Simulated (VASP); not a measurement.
# K16HCl15 (a cell with a defect) in VASP: notebook

Runs on K16HCl15 (a cell with a defect). Level: HSE06. Tasks: single point.

All numbers are computed with VASP 6.6.1; they aren't measurements. Logs are shortened: lines on timing, memory, paths and dates and some standing lists are left out, and cuts for length are marked.

## (1) The cell of the first run

The cell holds a defect, 32 atoms: a = 11.048 Å, b = 11.048 Å, c = 11.048 Å, α = 109.47°, β = 109.47°, γ = 109.47°.

## (2) Single point, HSE06

Contents of POSCAR:

```
K16HCl15
1.0
   -6.3783478400      6.3783478400      6.3783478400
    6.3783478400     -6.3783478400      6.3783478400
    6.3783478400      6.3783478400     -6.3783478400
K Cl H
16 15 1
Direct
    0.0000000000      0.0000000000      0.0000000000
    0.0000000000      0.2500000000      0.7500000000
    0.0000000000      0.5000000000      0.5000000000
    0.0000000000      0.7500000000      0.2500000000
    0.2500000000      0.0000000000      0.7500000000
    0.2574369300      0.2570912890      0.5003456410
    0.2570912890      0.5000000000      0.2570912890
    0.2500000000      0.7500000000      0.0000000000
    0.5000000000      0.0000000000      0.5000000000
    0.5000000000      0.2570912890      0.2570912890
    0.5000000000      0.5000000000      0.0000000000
    0.5000000000      0.7429087110      0.7429087110
    0.7500000000      0.0000000000      0.2500000000
    0.7500000000      0.2500000000      0.0000000000
    0.7429087110      0.5000000000      0.7429087110
    0.7429087110      0.7429087110      0.5000000000
    0.0000000000      0.0000000000      0.5000000000
    0.0022258400      0.2511129200      0.2511129200
    0.0000000000      0.5000000000      0.0000000000
   -0.0022258400      0.7488870800      0.7488870800
    0.2511129200      0.0022258400      0.2511129200
    0.2511129200      0.2511129200      0.0022258400
    0.2511129200      0.5000000000      0.7488870800
    0.2511129200      0.7488870800      0.5000000000
    0.5000000000      0.0000000000      0.0000000000
    0.5000000000      0.2511129200      0.7488870800
    0.5000000000      0.7488870800      0.2511129200
    0.7488870800     -0.0022258400      0.7488870800
    0.7488870800      0.2511129200      0.5000000000
    0.7488870800      0.5000000000      0.2511129200
    0.7488870800      0.7488870800     -0.0022258400
    0.4521190020      0.5000000000      0.4521190020
```

Contents of INCAR.step1:

```
SYSTEM = K16HCl15
PREC     = Accurate       ! precision mode
ENCUT    = 520            ! plane-wave cutoff, eV
EDIFF    = 1E-5           ! SCF threshold, eV
ISMEAR   = -1             ! smearing method
SIGMA    = 0.01           ! smearing width, eV
LREAL    = Auto         
LASPH    = .TRUE.         ! aspherical terms in the spheres
NELM     = 60             ! most SCF steps
ALGO     = Normal         ! electronic algorithm
ISIF     = 2              ! what is computed and relaxed
LWAVE    = .TRUE.         ! write WAVECAR
LCHARG   = .FALSE.        ! write CHGCAR
GGA      = PE             ! functional
NBANDS   = 147            ! bands
LUSENCCL = .FALSE.
```

Contents of INCAR.step2:

```
SYSTEM = K16HCl15
PREC     = Accurate       ! precision mode
ENCUT    = 520            ! plane-wave cutoff, eV
EDIFF    = 1E-6           ! SCF threshold, eV
ISMEAR   = -1             ! smearing method
SIGMA    = 0.01           ! smearing width, eV
LREAL    = Auto         
LASPH    = .TRUE.         ! aspherical terms in the spheres
NELM     = 60             ! most SCF steps
ALGO     = Normal         ! electronic algorithm
ISIF     = 2              ! what is computed and relaxed
LWAVE    = .FALSE.        ! write WAVECAR
LCHARG   = .FALSE.        ! write CHGCAR
GGA      = PE             ! functional
LHFCALC  = .TRUE.         ! exact exchange
HFSCREEN = 0.2079         ! screening, 1/A
PRECFOCK = Fast         
ISTART   = 1            
NBANDS   = 147            ! bands
LUSENCCL = .FALSE.
```

Contents of KPOINTS:

```
Automatic mesh
0
G
  1 1 1
  0 0 0
```

Potentials or basis: VASP PAW PBE potentials, release 64 (K_sv, Cl, H).

On the command line:

```sh
> cat potpaw_PBE.64/K_sv/POTCAR potpaw_PBE.64/Cl/POTCAR potpaw_PBE.64/H/POTCAR > POTCAR
> cp INCAR.step1 INCAR
> mpirun -np 1 vasp_gam > vasp.out
> cp INCAR.step2 INCAR
> mpirun -np 1 vasp_gam > vasp.out
```

OUTCAR:

```text
SYSTEM = K16HCl15
   PREC = Accurate
   ENCUT = 520
   EDIFF = 1E-6
   ISMEAR = -1
   LREAL = Auto
   LASPH = .TRUE.
   NELM = 60
   ISIF = 2
   GGA = PE
   LHFCALC = .TRUE.
   HFSCREEN = 0.2079
   PRECFOCK = Fast
   ISTART = 1

 ion  position               nearest neighbor table
   1  0.000  0.000  0.000-  18 3.19  20 3.19  21 3.19  22 3.19  28 3.19  31 3.19
   2  0.000  0.250  0.750-  17 3.19  19 3.19  23 3.20  29 3.20  22 3.20  28 3.20
   3  0.000  0.500  0.500-  23 3.19  24 3.19  29 3.19  30 3.19  18 3.19  20 3.19
   4  0.000  0.750  0.250-  17 3.19  19 3.19  24 3.20  30 3.20  31 3.20  21 3.20
   5  0.250  0.000  0.750-  17 3.19  25 3.19  24 3.20  26 3.20  22 3.20  20 3.20
   6  0.257  0.257  0.500-  26 3.17  23 3.18  21 3.18  18 3.18
   7  0.257  0.500  0.257-  18 3.18  22 3.18  24 3.18  27 3.18
   8  0.250  0.750  0.000-  19 3.19  25 3.19  23 3.20  27 3.20  21 3.20  20 3.20
   9  0.500  0.000  0.500-  24 3.19  26 3.19  27 3.19  29 3.19  28 3.19  21 3.19
  10  0.500  0.257  0.257-  21 3.18  22 3.18  29 3.18  30 3.18
  11  0.500  0.500  0.000-  23 3.19  26 3.19  27 3.19  30 3.19  22 3.19  31 3.19
  12  0.500  0.743  0.743-  28 3.18  31 3.18  23 3.18  24 3.18
  13  0.750  0.000  0.250-  17 3.19  25 3.19  27 3.20  29 3.20  31 3.20  18 3.20
  14  0.750  0.250  0.000-  19 3.19  25 3.19  26 3.20  30 3.20  28 3.20  18 3.20
  15  0.743  0.500  0.743-  20 3.18  31 3.18  29 3.18  26 3.18
  16  0.743  0.743  0.500-  20 3.18  28 3.18  27 3.18  30 3.18
  17  0.000  0.000  0.500-   2 3.19   4 3.19   5 3.19  13 3.19
  18  0.002  0.251  0.251-   7 3.18   6 3.18   1 3.19   3 3.19  14 3.20  13 3.20
  19  0.000  0.500  0.000-   2 3.19   4 3.19   8 3.19  14 3.19
  20  0.998  0.749  0.749-  15 3.18  16 3.18   1 3.19   3 3.19   8 3.20   5 3.20
  21  0.251  0.002  0.251-  10 3.18   6 3.18   1 3.19   9 3.19   8 3.20   4 3.20
  22  0.251  0.251  0.002-   7 3.18  10 3.18   1 3.19  11 3.19   5 3.20   2 3.20
  23  0.251  0.500  0.749-  12 3.18   6 3.18  11 3.19   3 3.19   2 3.20   8 3.20
  24  0.251  0.749  0.500-   7 3.18  12 3.18   9 3.19   3 3.19   5 3.20   4 3.20
  25  0.500  0.000  0.000-   5 3.19   8 3.19  13 3.19  14 3.19
  26  0.500  0.251  0.749-   6 3.17  15 3.18  11 3.19   9 3.19  14 3.20   5 3.20
  27  0.500  0.749  0.251-   7 3.18  16 3.18  11 3.19   9 3.19  13 3.20   8 3.20
  28  0.749  0.998  0.749-  12 3.18  16 3.18   1 3.19   9 3.19  14 3.20   2 3.20
  29  0.749  0.251  0.500-  10 3.18  15 3.18   3 3.19   9 3.19  13 3.20   2 3.20
  30  0.749  0.500  0.251-  10 3.18  16 3.18  11 3.19   3 3.19  14 3.20   4 3.20
  31  0.749  0.749  0.998-  12 3.18  15 3.18   1 3.19  11 3.19  13 3.20   4 3.20
  32  0.452  0.500  0.452-

  LATTYP: Found a body centered cubic cell.
 ALAT       =    12.7566956800

  Lattice vectors:

 A1 = (  -6.3783478400,   6.3783478400,   6.3783478400)
 A2 = (   6.3783478400,  -6.3783478400,   6.3783478400)
 A3 = (   6.3783478400,   6.3783478400,  -6.3783478400)

Analysis of symmetry for initial positions (statically):
[... 185 lines left out ...]
  Fermi-wavevector in a.u.,A,eV,Ry     =   1.018576  1.924829 14.115996  1.037496
  Thomas-Fermi vector in A             =   2.152041
   LORBIT       =      0    0 simple, 1 ext, 2 COOP (PROOUT), +10 PAW based schemes
   GGA     = PE    functional components
   LHFCALC =     T    Hartree Fock is set to
   PRECFOCK=fast      Normal, Fast or Accurate (Low or Medium for compatibility)
   ENCUT4O =  -1.0   cutoff for four orbital integrals eV
   NKREDX  =     1    reduce k-point grid by
   NKREDY  =     1    reduce k-point grid by
   NKREDZ  =     1    reduce k-point grid by
   AEXX    =    0.2500 exact exchange contribution
   HFSCREEN=    0.2079 screening length (either q_TF or 0.3 A-1)
   HFSCREENC=   0.2079 screening length for correlation (either q_TF or 0.3 A-1)
   ENCUTFOCK=  -1.0 apply spherical cutoff to Coloumb kernel
   IVDW    =     0    specifies the selected vdW correction
   LEPSILON=     F    determine dielectric tensor
   LRPA    =     F    only Hartree local field effects (RPA)
 non-spin polarized calculation
  energy-cutoff  :      520.00
  volume of cell :     1037.97
 maximum number of plane-waves:     13990
 NGX is ok and might be reduce to    84
  NGX = 42; NGY = 42; NGZ = 42

 number of electron     249.9999990 magnetization

 Free energy of the ion-electron system (eV)
  ---------------------------------------------------
  ext. energy  EPLUGINS =         0.00000000
  ---------------------------------------------------
  free energy    TOTEN  =      -123.22202369 eV

  energy without entropy =     -123.22202369  energy(sigma->0) =     -123.22202369

 E-fermi :  -0.7068     XC(G=0):  -6.1125

 val. band max:       -1.0427658748   @ k =   0.0000   0.0000   0.0000
 cond. band min:       3.3393528755   @ k =   0.0000   0.0000   0.0000
 fundamental gap:      4.3821187503
 Fermi energy:        -0.7067573141

 k-point     1 :       0.0000    0.0000    0.0000
  band No.  band energies     occupation
      1     -32.8618      2.00000
      2     -32.5641      2.00000
      3     -32.5622      2.00000
      4     -32.5619      2.00000
      5     -32.5602      2.00000
      6     -32.4919      2.00000
[... 129 lines left out ...]
    136       5.6897      0.00000
    137       5.6923      0.00000
 [bands above 137 left out]

------------------------ aborting loop because EDIFF is reached ----------------------------------------

  FORCE on cell =-STRESS in cart. coord.  units (eV):
  Direction    XX          YY          ZZ          XY          YZ          ZX
  --------------------------------------------------------------------------------------
  -------------------------------------------------------------------------------------
  Total       -2.6881892     -1.9393761     -2.6825615      0.0000000     -0.0856153      0.0000000
  in kB       -4.1494049     -2.9935605     -4.1407182      0.0000000     -0.1321531      0.0000000
  external PRESSURE =      -3.7612279 kB  Pullay stress =       0.0000000 kB

 VOLUME and BASIS-vectors are now :
 -----------------------------------------------------------------------------
  energy-cutoff  :      520.00
  volume of cell :     1037.97
      direct lattice vectors                 reciprocal lattice vectors
    -6.378347840  6.378347840  6.378347840     0.000000000  0.078390206  0.078390206
     6.378347840 -6.378347840  6.378347840     0.078390206  0.000000000  0.078390206
     6.378347840  6.378347840 -6.378347840     0.078390206  0.078390206  0.000000000

 POSITION                                       TOTAL-FORCE (eV/Angst)
 -----------------------------------------------------------------------------------
      0.00000      0.00000      0.00000         0.040098      0.009544      0.039333
      6.37835      3.18917     -3.18917         0.004227      0.029164     -0.000054
      6.37835      0.00000      0.00000        -0.040098      0.009544      0.039333
      6.37835     -3.18917      3.18917        -0.004227      0.029164     -0.000054
      3.18917      6.37835     -3.18917        -0.000000     -0.001654     -0.000752
      3.18917      3.19358      0.09046        -0.000000     -0.114925     -0.004588
[... 24 lines left out ...]
      6.36415      6.36415      3.18917        -0.065301     -0.032817     -0.000379
      3.18917      2.57837      3.18917        -0.000000      0.642430      0.000214
 -----------------------------------------------------------------------------------
    total drift:                               -0.000010      0.000262      0.001507

  FREE ENERGIE OF THE ION-ELECTRON SYSTEM (eV)
  ---------------------------------------------------
  free  energy   TOTEN  =      -123.2220236940 eV

  energy  without entropy=     -123.2220236940  energy(sigma->0) =     -123.22202369
```

It took 4.7 min on 1 × NVIDIA H100 80GB with 1 thread of AMD EPYC 7R13 (Zen 3), shared host; peak memory 1.8 GiB.

Results:

```yaml
Free_energy: -123.2220 eV
Pressure: -0.4 GPa
Largest_force: 0.642 eV/Å
Band_gap_on_the_k_mesh: 4.38 eV
```

Forces in eV/Å, atoms in the order of the input:
```
K    0.040  0.010  0.039
K    0.004  0.029  0.000
K   -0.040  0.010  0.039
K   -0.004  0.029  0.000
K    0.000 -0.002 -0.001
K    0.000 -0.115 -0.005
K    0.000 -0.214 -0.001
K    0.000  0.029 -0.004
K   -0.040  0.010 -0.039
K   -0.006 -0.107  0.000
K    0.040  0.010 -0.039
K    0.006 -0.107  0.000
K    0.000 -0.002  0.001
K    0.000  0.030  0.004
K    0.000  0.147  0.001
K    0.000 -0.106  0.006
Cl   0.000 -0.001  0.000
Cl   0.000 -0.029 -0.085
Cl   0.000 -0.089  0.000
Cl   0.000 -0.033 -0.065
Cl   0.006  0.013  0.006
Cl  -0.085 -0.031  0.000
Cl  -0.006  0.013  0.006
Cl   0.085 -0.031  0.000
Cl   0.000 -0.002  0.000
Cl   0.000 -0.031  0.065
Cl   0.000 -0.031  0.085
Cl  -0.006  0.012 -0.006
Cl   0.065 -0.033  0.000
Cl   0.006  0.012 -0.006
Cl  -0.065 -0.033  0.000
H    0.000  0.642  0.000
```

Caveat: the k points lie up to 0.70 Å⁻¹ apart; the PAW data sets were made with another functional, which shifts forces and pressure a little.

[end of part 1 of 3]
